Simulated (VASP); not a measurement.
# Shielding tensors and field gradients of TlF, part 2 of 2

Aim: NMR shielding tensors and field gradients of TlF. The cell has space group Fmmm. The start is a cell from a database of measured crystal structures.

VASP 6.6.1, plane waves and PAW; the level of theory is named at each step.

So far. Step 2 (Ground state): The cell has a gap of 1.75 eV on this mesh and a pressure of -2.0 GPa, which holds the misfit of the given cell and coordinates with this functional, and any error of cutoff, mesh and data sets. Spin-orbit coupling is left out, which can shift or reorder these edges.

The database entry behind the starting cell is an old determination (1935), so it need not match the best structure at ambient conditions.

## (3) Shielding tensors

This step: chemical shifts by linear response (GIPAW), LDA; plane waves and PAW (Tl_d, F) (VASP 6.6.1).

LCHIMAG computes the induced currents by linear response. It needs tightly converged orbitals and a cutoff well above the default; LEFG adds the field gradients at no cost.

File INCAR:

```
SYSTEM = TlF
PREC = Accurate
ENCUT = 560
EDIFF = 1E-09
NELM = 100
ISMEAR = 0
SIGMA = 0.01
LREAL = .FALSE.
ALGO = Normal
GGA = CA
NBANDS = 16
LWAVE = .FALSE.
LCHARG = .FALSE.
KPAR = 8
LCHIMAG = .TRUE.
LEFG = .TRUE.
DQ = 0.001
ICHIBARE = 1
LNMR_SYM_RED = .TRUE.
```

File POSCAR:

```
TlF
1.0
    0.0000000000      2.7475000000      3.0400000000
    2.5900000000      0.0000000000      3.0400000000
    2.5900000000      2.7475000000      0.0000000000
Tl F
1 1
Direct
    0.0000000000      0.0000000000      0.0000000000
    0.5000000000      0.5000000000      0.5000000000
```

File KPOINTS:

```
Automatic mesh
0
Gamma
14 14 14
0 0 0
```

Potentials, in the order of the species: Tl_d and F (LDA family, release 64).

Run with:

```bash
> mpirun -np 8 vasp_std
```

The program printed:

```text
[banner, memory and clock lines left out]
running    8 mpi-ranks, on    1 nodes
 distrk:  each k-point on    1 cores,    8 groups
 distr:  one band on    1 cores,    1 groups

 POSCAR found type information on POSCAR TlF
 POSCAR found :  2 types and       2 ions
 [... a notice as in an earlier step ...]

 LDA part: xc-table for (Slater(with rela. corr.)+CA(PZ))
 , standard interpolation
 POSCAR, INCAR and KPOINTS ok, starting setup
 FFT: planning ... GRIDC
 FFT: planning ... GRID_SOFT
 FFT: planning ... GRID
 WAVECAR not read
 entering main loop
       N       E                     dE             d eps       ncg     rms          rms(c)
DAV:   1     0.103867383433E+03    0.10387E+03   -0.11482E+04 14168   0.122E+03
DAV:   2    -0.668826310543E+01   -0.11056E+03   -0.10713E+03 16472   0.277E+02
DAV:   3    -0.954656979342E+01   -0.28583E+01   -0.28551E+01 16600   0.424E+01
DAV:   4    -0.955964108400E+01   -0.13071E-01   -0.13071E-01 17816   0.312E+00
DAV:   5    -0.955975179747E+01   -0.11071E-03   -0.11071E-03 17352   0.285E-01    0.600E+00
DAV:   6    -0.844395321170E+01    0.11158E+01   -0.47353E+00 13904   0.194E+01    0.347E+00
DAV:   7    -0.839746831736E+01    0.46485E-01   -0.36769E-01 14824   0.419E+00    0.168E+00
DAV:   8    -0.836469371694E+01    0.32775E-01   -0.81245E-02 15448   0.246E+00    0.295E-01
DAV:   9    -0.836416042981E+01    0.53329E-03   -0.52859E-03 17352   0.467E-01    0.967E-02
DAV:  10    -0.836431587512E+01   -0.15545E-03   -0.58589E-04 15680   0.185E-01    0.413E-02
DAV:  11    -0.836424210506E+01    0.73770E-04   -0.14507E-04 15992   0.874E-02    0.107E-02
DAV:  12    -0.836423996208E+01    0.21430E-05   -0.11205E-05 15368   0.250E-02    0.447E-03
DAV:  13    -0.836423949679E+01    0.46529E-06   -0.39847E-06 17648   0.133E-02    0.246E-03
DAV:  14    -0.836423942165E+01    0.75142E-07   -0.80555E-07 15360   0.574E-03    0.370E-04
DAV:  15    -0.836423942183E+01   -0.17781E-09   -0.25894E-08 15968   0.108E-03    0.215E-04
DAV:  16    -0.836423942156E+01    0.26557E-09   -0.22358E-09 16312   0.398E-04
ion   1
     0.0000000     0.0000000     0.0000000    -1.0100635     0.0000000     0.5575613
     0.0000685     0.0000000     0.0000000    -1.0100635     0.0000000     0.5575613
     0.0000943     0.0000000     0.0000000    -1.0100635     0.0000000     0.5575613
     0.0001298     0.0000000     0.0000000    -1.0100635     0.0000000     0.5575612
     0.0001788     0.0000000     0.0000000    -1.0100634     0.0000000     0.5575612

     0.0000000     0.0000000     0.0000000   -94.1364727     0.0000000    52.5717190
     0.0000685     0.0000000     0.0000000   -94.0430986     0.0000000    52.5180955
     0.0000943     0.0000000     0.0000000   -94.0013062     0.0000000    52.4939120
     0.0001298     0.0000000     0.0000000   -93.9392738     0.0000000    52.4578973
     0.0001788     0.0000000     0.0000000   -93.8476393     0.0000000    52.4045124

ion   2
     0.0000000     0.0000000     0.0000000     0.0559990     0.0000000     0.1217752
     0.0000310     0.0000000     0.0000000     0.0559990     0.0000000     0.1217752
     0.0000427     0.0000000     0.0000000     0.0559990     0.0000000     0.1217752
     0.0000588     0.0000000     0.0000000     0.0559990     0.0000000     0.1217752
     0.0000810     0.0000000     0.0000000     0.0559990     0.0000000     0.1217752

     0.0000000     0.0000000     0.0000000     0.6135315     0.0000000     0.2545860
     0.0000310     0.0000000     0.0000000     0.6135313     0.0000000     0.2545860
     0.0000427     0.0000000     0.0000000     0.6135311     0.0000000     0.2545859
     0.0000588     0.0000000     0.0000000     0.6135308     0.0000000     0.2545858
     0.0000810     0.0000000     0.0000000     0.6135303     0.0000000     0.2545857

   1 F= -.83642394E+01 E0= -.83642394E+01  d E =-.352634E-37
DAV:   1    -0.116069755910E+03   -0.11607E+03    0.00000E+00     0   0.000E+00
DAV:   2    -0.116069755910E+03    0.00000E+00    0.00000E+00     0   0.000E+00
BDIR= 1  IDIR= 2  IQ= -1
DAV:   1    -0.232138931367E+03   -0.23214E+03   -0.25484E-02 16008   0.989E-01
DAV:   2    -0.232138993251E+03   -0.61884E-04   -0.61884E-04 15208   0.184E-01
DAV:   3    -0.232138993500E+03   -0.24921E-06   -0.24921E-06 18584   0.127E-02
DAV:   4    -0.232138993503E+03   -0.28326E-08   -0.28333E-08 16936   0.132E-03
DAV:   5    -0.232138993503E+03   -0.52637E-10   -0.40432E-10 15000   0.151E-04
       N       E                     dE             d eps       ncg     rms
RMM:   1    -0.760836334371E+02   -0.76084E+02   -0.10755E+02 26196   0.643E+01
RMM:   2    -0.783358745566E+02   -0.22522E+01   -0.77015E+00 27671   0.730E+00
RMM:   3    -0.784842123055E+02   -0.14834E+00   -0.23324E-01 27649   0.103E+00
RMM:   4    -0.784908866372E+02   -0.66743E-02   -0.22290E-02 27673   0.210E-01
RMM:   5    -0.784914078868E+02   -0.52125E-03   -0.11361E-03 27639   0.462E-02
RMM:   6    -0.784914402087E+02   -0.32322E-04   -0.11322E-04 27418   0.109E-02
RMM:   7    -0.784914436963E+02   -0.34876E-05   -0.72269E-06 24707   0.279E-03
RMM:   8    -0.784914439699E+02   -0.27361E-06   -0.89105E-07 19216   0.761E-04
RMM:   9    -0.784914440051E+02   -0.35219E-07   -0.70170E-08 17065   0.239E-04
RMM:  10    -0.784914440082E+02   -0.30891E-08   -0.96560E-09 15631   0.969E-05
RMM:  11    -0.784914440086E+02   -0.42215E-09   -0.85126E-10 14448   0.582E-05
BDIR= 1  IDIR= 2  IQ=  0
DAV:   1    -0.232139608957E+03   -0.23214E+03   -0.95543E-10  8584   0.229E-04
DAV:   2    -0.232139608957E+03   -0.24727E-11   -0.35562E-11  8088   0.441E-05
       N       E                     dE             d eps       ncg     rms
RMM:   1    -0.760877326312E+02   -0.76088E+02   -0.10757E+02 26197   0.643E+01
RMM:   2    -0.783363976254E+02   -0.22487E+01   -0.76780E+00 27658   0.730E+00
RMM:   3    -0.784837298908E+02   -0.14733E+00   -0.23060E-01 27703   0.103E+00
RMM:   4    -0.784903803528E+02   -0.66505E-02   -0.22092E-02 27819   0.210E-01
RMM:   5    -0.784909011895E+02   -0.52084E-03   -0.11240E-03 27865   0.461E-02
RMM:   6    -0.784909333082E+02   -0.32119E-04   -0.11169E-04 27618   0.109E-02
RMM:   7    -0.784909368048E+02   -0.34966E-05   -0.71590E-06 24916   0.280E-03
RMM:   8    -0.784909370786E+02   -0.27378E-06   -0.88776E-07 19418   0.763E-04
RMM:   9    -0.784909371134E+02   -0.34750E-07   -0.68202E-08 17264   0.239E-04
RMM:  10    -0.784909371164E+02   -0.30024E-08   -0.93593E-09 15907   0.969E-05
RMM:  11    -0.784909371168E+02   -0.40717E-09   -0.81550E-10 14801   0.582E-05
BDIR= 1  IDIR= 2  IQ=  1
DAV:   1    -0.232140162277E+03   -0.23214E+03   -0.25476E-02 16008   0.989E-01
DAV:   2    -0.232140224105E+03   -0.61828E-04   -0.61828E-04 15160   0.184E-01
[...]
N       E                     dE             d eps       ncg     rms
RMM:   1    -0.758803569454E+02   -0.75880E+02   -0.11399E+02 26066   0.646E+01
RMM:   2    -0.784165647777E+02   -0.25362E+01   -0.75122E+00 27584   0.746E+00
RMM:   3    -0.785897406268E+02   -0.17318E+00   -0.26768E-01 27658   0.110E+00
RMM:   4    -0.785985767520E+02   -0.88361E-02   -0.25891E-02 27773   0.235E-01
RMM:   5    -0.785992376032E+02   -0.66085E-03   -0.13045E-03 27589   0.498E-02
RMM:   6    -0.785992854449E+02   -0.47842E-04   -0.15066E-04 27595   0.129E-02
RMM:   7    -0.785992901362E+02   -0.46913E-05   -0.10174E-05 24600   0.306E-03
RMM:   8    -0.785992905479E+02   -0.41167E-06   -0.12639E-06 19225   0.857E-04
RMM:   9    -0.785992905930E+02   -0.45141E-07   -0.10191E-07 17199   0.255E-04
RMM:  10    -0.785992905975E+02   -0.44186E-08   -0.13052E-08 15718   0.102E-04
RMM:  11    -0.785992905980E+02   -0.51935E-09   -0.11281E-09 14695   0.600E-05
BDIR= 3  IDIR= 1  IQ=  0
DAV:   1    -0.232139608957E+03   -0.23214E+03   -0.95542E-10  8584   0.229E-04
DAV:   2    -0.232139608957E+03   -0.89244E-11   -0.35582E-11  8088   0.441E-05
       N       E                     dE             d eps       ncg     rms
RMM:   1    -0.758848840420E+02   -0.75885E+02   -0.11404E+02 26055   0.646E+01
RMM:   2    -0.784157926227E+02   -0.25309E+01   -0.74641E+00 27549   0.746E+00
RMM:   3    -0.785880292747E+02   -0.17224E+00   -0.26365E-01 27713   0.110E+00
RMM:   4    -0.785970610055E+02   -0.90317E-02   -0.26383E-02 27888   0.237E-01
RMM:   5    -0.785977412498E+02   -0.68024E-03   -0.13252E-03 27813   0.501E-02
RMM:   6    -0.785977907209E+02   -0.49471E-04   -0.15111E-04 27794   0.130E-02
RMM:   7    -0.785977957275E+02   -0.50066E-05   -0.10569E-05 24797   0.312E-03
RMM:   8    -0.785977961800E+02   -0.45248E-06   -0.13179E-06 19389   0.883E-04
RMM:   9    -0.785977962316E+02   -0.51655E-07   -0.11024E-07 17320   0.265E-04
RMM:  10    -0.785977962369E+02   -0.52973E-08   -0.15123E-08 15934   0.106E-04
RMM:  11    -0.785977962375E+02   -0.58357E-09   -0.11853E-09 14995   0.611E-05
BDIR= 3  IDIR= 1  IQ=  1
DAV:   1    -0.232146356622E+03   -0.23215E+03   -0.26187E-02 16304   0.990E-01
DAV:   2    -0.232146422184E+03   -0.65562E-04   -0.65562E-04 15032   0.187E-01
DAV:   3    -0.232146422436E+03   -0.25153E-06   -0.25153E-06 18856   0.128E-02
DAV:   4    -0.232146422439E+03   -0.28256E-08   -0.28353E-08 16880   0.132E-03
DAV:   5    -0.232146422439E+03   -0.42519E-10   -0.41030E-10 15144   0.151E-04
       N       E                     dE             d eps       ncg     rms
RMM:   1    -0.758889174912E+02   -0.75889E+02   -0.11410E+02 26057   0.646E+01
RMM:   2    -0.784139636270E+02   -0.25250E+01   -0.74099E+00 27575   0.746E+00
RMM:   3    -0.785861960412E+02   -0.17223E+00   -0.26332E-01 27681   0.110E+00
RMM:   4    -0.785951628967E+02   -0.89669E-02   -0.26053E-02 27752   0.236E-01
RMM:   5    -0.785958306919E+02   -0.66780E-03   -0.12922E-03 27588   0.498E-02
RMM:   6    -0.785958793900E+02   -0.48698E-04   -0.14776E-04 27582   0.129E-02
RMM:   7    -0.785958843218E+02   -0.49319E-05   -0.10465E-05 24558   0.312E-03
RMM:   8    -0.785958847609E+02   -0.43909E-06   -0.12704E-06 19187   0.881E-04
RMM:   9    -0.785958848107E+02   -0.49741E-07   -0.10550E-07 17151   0.264E-04
RMM:  10    -0.785958848157E+02   -0.50729E-08   -0.14611E-08 15717   0.106E-04
RMM:  11    -0.785958848163E+02   -0.54114E-09   -0.11008E-09 14684   0.602E-05
BDIR= 3  IDIR= 2  IQ= -1
DAV:   1    -0.232138931367E+03   -0.23214E+03   -0.25484E-02 16008   0.989E-01
DAV:   2    -0.232138993251E+03   -0.61884E-04   -0.61884E-04 15208   0.184E-01
DAV:   3    -0.232138993500E+03   -0.24919E-06   -0.24921E-06 18584   0.127E-02
DAV:   4    -0.232138993503E+03   -0.28513E-08   -0.28333E-08 16936   0.132E-03
DAV:   5    -0.232138993503E+03   -0.38085E-10   -0.40436E-10 15000   0.151E-04
       N       E                     dE             d eps       ncg     rms
RMM:   1    -0.757155525236E+02   -0.75716E+02   -0.11633E+02 25970   0.644E+01
RMM:   2    -0.784666354321E+02   -0.27511E+01   -0.83035E+00 27565   0.750E+00
RMM:   3    -0.786827775274E+02   -0.21614E+00   -0.37495E-01 27670   0.114E+00
RMM:   4    -0.786950399712E+02   -0.12262E-01   -0.38836E-02 27789   0.247E-01
RMM:   5    -0.786959924758E+02   -0.95250E-03   -0.20094E-03 27661   0.529E-02
RMM:   6    -0.786960686429E+02   -0.76167E-04   -0.28437E-04 27689   0.139E-02
RMM:   7    -0.786960762237E+02   -0.75808E-05   -0.16876E-05 24495   0.337E-03
RMM:   8    -0.786960769449E+02   -0.72121E-06   -0.28024E-06 19237   0.960E-04
RMM:   9    -0.786960770230E+02   -0.78148E-07   -0.16209E-07 17188   0.280E-04
RMM:  10    -0.786960770306E+02   -0.75663E-08   -0.29482E-08 15711   0.110E-04
RMM:  11    -0.786960770314E+02   -0.81326E-09   -0.15580E-09 14744   0.613E-05
BDIR= 3  IDIR= 2  IQ=  0
DAV:   1    -0.232139608957E+03   -0.23214E+03   -0.95549E-10  8584   0.229E-04
DAV:   2    -0.232139608957E+03   -0.39790E-12   -0.35713E-11  8088   0.441E-05
       N       E                     dE             d eps       ncg     rms
RMM:   1    -0.757178338378E+02   -0.75718E+02   -0.11638E+02 25963   0.644E+01
RMM:   2    -0.784672121700E+02   -0.27494E+01   -0.82711E+00 27526   0.750E+00
RMM:   3    -0.786809649559E+02   -0.21375E+00   -0.36852E-01 27738   0.114E+00
RMM:   4    -0.786931937359E+02   -0.12229E-01   -0.38620E-02 27885   0.246E-01
RMM:   5    -0.786941466128E+02   -0.95288E-03   -0.20188E-03 27864   0.528E-02
RMM:   6    -0.786942217864E+02   -0.75174E-04   -0.27949E-04 27836   0.138E-02
RMM:   7    -0.786942292023E+02   -0.74159E-05   -0.16595E-05 24642   0.333E-03
RMM:   8    -0.786942299083E+02   -0.70604E-06   -0.27545E-06 19380   0.949E-04
RMM:   9    -0.786942299847E+02   -0.76441E-07   -0.16024E-07 17382   0.277E-04
RMM:  10    -0.786942299922E+02   -0.74031E-08   -0.29047E-08 15900   0.109E-04
RMM:  11    -0.786942299930E+02   -0.80215E-09   -0.15545E-09 15059   0.612E-05
BDIR= 3  IDIR= 2  IQ=  1
DAV:   1    -0.232140162277E+03   -0.23214E+03   -0.25476E-02 16008   0.989E-01
DAV:   2    -0.232140224105E+03   -0.61828E-04   -0.61828E-04 15160   0.184E-01
DAV:   3    -0.232140224354E+03   -0.24892E-06   -0.24891E-06 18640   0.127E-02
DAV:   4    -0.232140224357E+03   -0.28159E-08   -0.28256E-08 16840   0.132E-03
DAV:   5    -0.232140224357E+03   -0.51131E-10   -0.40129E-10 15032   0.151E-04
       N       E                     dE             d eps       ncg     rms
RMM:   1    -0.757195824144E+02   -0.75720E+02   -0.11642E+02 25961   0.644E+01
RMM:   2    -0.784670073242E+02   -0.27474E+01   -0.82351E+00 27567   0.750E+00
RMM:   3    -0.786789026180E+02   -0.21190E+00   -0.36494E-01 27678   0.114E+00
RMM:   4    -0.786909574799E+02   -0.12055E-01   -0.38067E-02 27756   0.245E-01
RMM:   5    -0.786918921007E+02   -0.93462E-03   -0.19834E-03 27631   0.524E-02
RMM:   6    -0.786919658727E+02   -0.73772E-04   -0.27463E-04 27638   0.137E-02
RMM:   7    -0.786919731471E+02   -0.72744E-05   -0.16357E-05 24434   0.330E-03
RMM:   8    -0.786919738387E+02   -0.69162E-06   -0.27056E-06 19207   0.941E-04
RMM:   9    -0.786919739137E+02   -0.74978E-07   -0.15879E-07 17198   0.275E-04
RMM:  10    -0.786919739209E+02   -0.72836E-08   -0.28692E-08 15727   0.109E-04
RMM:  11    -0.786919739217E+02   -0.79534E-09   -0.15562E-09 14714   0.612E-05
       N       E                     dE             d eps       ncg     rms
RLQ:   1    -0.365561540878E+01   -0.36556E+01   -0.57268E+00 21219   0.137E+01
RLQ:   2    -0.374208036514E+01   -0.86465E-01   -0.17292E-01 25690   0.227E+00
RLQ:   3    -0.374517911753E+01   -0.30988E-02   -0.52824E-03 25364   0.220E-01
RLQ:   4    -0.374533898125E+01   -0.15986E-03   -0.38663E-04 25764   0.389E-02
RLQ:   5    -0.374535016569E+01   -0.11184E-04   -0.22923E-05 24704   0.805E-03
RLQ:   6    -0.374535098041E+01   -0.81472E-06   -0.23485E-06 23465   0.194E-03
RLQ:   7    -0.374535105731E+01   -0.76899E-07   -0.18440E-07 17248   0.490E-04
RLQ:   8    -0.374535106482E+01   -0.75103E-08   -0.24426E-08 13303   0.159E-04
RLQ:   9    -0.374535106569E+01   -0.86986E-09   -0.23427E-09 11340   0.739E-05
```

It took 9 min on 8 MPI ranks of Intel Xeon 6975P-C (Granite Rapids), shared host; peak memory 14 GiB; 60 min of CPU time.

Parts of OUTCAR (step 3):

```text
The static configuration has the point symmetry D_2h.

 Found    428 irreducible k-points:

   k-points           NKPTS =    428   k-points in BZ     NKDIM =    428   number of bands    NBANDS=     16

   dimension x,y,z NGX =    32 NGY =   32 NGZ =   30
   dimension x,y,z NGXF=    64 NGYF=   64 NGZF=   60

   ENCUT  =  560.0 eV  41.16 Ry    6.42 a.u.   7.91  7.71  7.29*2*pi/ulx,y,z

   NELECT =      20.0000    total number of electrons

  Total        0.2294258     -0.6557744     -1.1626865     -0.0000000      0.0000000      0.0000000
  in kB        8.4959475    -24.2842114    -43.0558487     -0.0000000      0.0000000      0.0000000
  external PRESSURE =     -19.6147042 kB  Pullay stress =       0.0000000 kB

  energy-cutoff  :      560.00
  volume of cell :       43.27
      direct lattice vectors                 reciprocal lattice vectors
     0.000000000  2.747500000  3.040000000    -0.193050193  0.181983621  0.164473684
     2.590000000  0.000000000  3.040000000     0.193050193 -0.181983621  0.164473684
     2.590000000  2.747500000  0.000000000     0.193050193  0.181983621 -0.164473684

 POSITION                                       TOTAL-FORCE (eV/Angst)
 -----------------------------------------------------------------------------------
      0.00000      0.00000      0.00000         0.000000      0.000000      0.000000
      2.59000      2.74750      3.04000        -0.000000     -0.000000      0.000000
 -----------------------------------------------------------------------------------
    total drift:                                0.000000     -0.000000      0.000000

 Electric field gradients after diagonalization (V/A^2)
 (convention: |V_zz| > |V_xx| > |V_yy|)
----------------------------------------------------------------------
 ion       V_xx      V_yy      V_zz     asymmetry (V_yy - V_xx)/ V_zz
----------------------------------------------------------------------
   1    -116.947    -1.979   118.926       0.967
   2       0.874     0.635    -1.509       0.158
----------------------------------------------------------------------

  ORBITAL MAGNETIC SUSCEPTIBILITY, excluding core contribution
 -------------------------------------------------------------
  Approximate magnetic susceptibility, pGv (10^-6 cm^3/mole)
     1        -31.026723          0.000000          0.000000
     2          0.000000        -29.865119          0.000000
     3          0.000000          0.000000        -28.537224
 -------------------------------------------------------------
  Approximate magnetic susceptibility, vGv (10^-6 cm^3/mole)
     1        -25.372079          0.000000          0.000000
     2          0.000000        -24.249030          0.000000
     3          0.000000          0.000000        -23.288131

  CSA tensor (J. Mason, Solid State Nucl. Magn. Reson. 2, 285 (1993))
  for chemical shielding  (including the isotropic core contribution)

  BDIR labels direction of applied magnetic field (i.e. B0)
  For BDIR==1, B0 along x-axis, etc.
  Induced field listed along cartesian directions for each BDIR
 ------------------------------------------------------------------------------------------
                 EXCLUDING G=0 CONTRIBUTION              INCLUDING G=0 CONTRIBUTION
 ------------------------------------------------------------------------------------------
  ion  BDIR            X           Y           Z                X           Y           Z
          (   iso_shield        span        skew ) (   iso_shield        span        skew )
 ------------------------------------------------------------------------------------------
    1     1    9612.4085     -0.0000      0.0000        9626.6539     -0.0000      0.0000
          2       0.0000   9303.2288      0.0000           0.0000   9317.1007      0.0000
          3       0.0000      0.0000   9091.0206           0.0000      0.0000   9104.4655
          (    9335.5526    521.3879      0.1860 ) (    9349.4067    522.1883      0.1856 )

    2     1     120.2480      0.0000      0.0000         134.4934      0.0000      0.0000
          2       0.0000     94.4788      0.0000           0.0000    108.3507      0.0000
          3       0.0000      0.0000    165.1901           0.0000      0.0000    178.6351
          (     126.6390     70.7114      0.2711 ) (     140.4931     70.2844      0.2561 )
 ------------------------------------------------------------------------------------------

[... 3 parts as in an earlier step ...]

[... 2 further parts left out ...]
```

Spin-orbit coupling is left out, which changes shieldings on and beside heavy atoms by much.

This step gave:

- free energy (TOTEN): -8.364 eV
- Fermi energy: 2.285 eV
- pressure: -1.961 GPa
- gap on the k-mesh: 1.748 eV
- least direct gap on the k-mesh: 1.748 eV

Valence and core; the G = 0 term is that of a spherical sample. NMR shielding, by row:

| atom | isotropic shielding (ppm) | span (ppm) | skew | isotropic shielding without the G = 0 term (ppm) |
| --- | --- | --- | --- | --- |
| Tl1 | 9349 | 522.2 | 0.1856 | 9336 |
| F2 | 140.5 | 70.28 | 0.2561 | 126.6 |

Ordered as |Vzz| ≥ |Vxx| ≥ |Vyy|, the program's way. Electric field gradients, by row:

| atom | Vxx (V/Å²) | Vyy (V/Å²) | Vzz (V/Å²) | asymmetry |
| --- | --- | --- | --- | --- |
| Tl1 | -116.9 | -1.979 | 118.9 | 0.967 |
| F2 | 0.874 | 0.635 | -1.509 | 0.158 |

## (4) Results

```yaml
tl_isotropic_shielding: 9349.4 ppm
f_isotropic_shielding: 140.5 ppm
```

What this shows: At LDA the isotropic shieldings are Tl 9349.4 ppm; F 140.5 ppm. The widest tensor is that of Tl1, with a span (largest less smallest principal value) of 522 ppm. The largest field gradient is Vzz = 119 V/Å² at Tl1. Shifts were not obtained, since a shift is the shielding of a reference compound, computed alike, less these values. The G = 0 term is the part set by the sample's shape, taken here for a sphere. Spin-orbit effects on the shifts of and near heavy atoms are left out. No finer mesh was run, so convergence in it isn't shown. VASP's guide advises NLSPLINE for shieldings, which this input doesn't set; the effect wasn't tested. The cell has space group Fmmm.

[Lines on the potential files, build, host, timing and source positions are cut from VASP's logs without a mark.]

[Logs are printed without paths, hosts, clocks, repeated set-up lines and the standing remarks that a program may print on its own settings, such as how far it seeks lower states.]

[Hosts, paths, dates, database ids (printed as entryN), source tags and the programs' standing remarks are cut or masked in the printed files.]
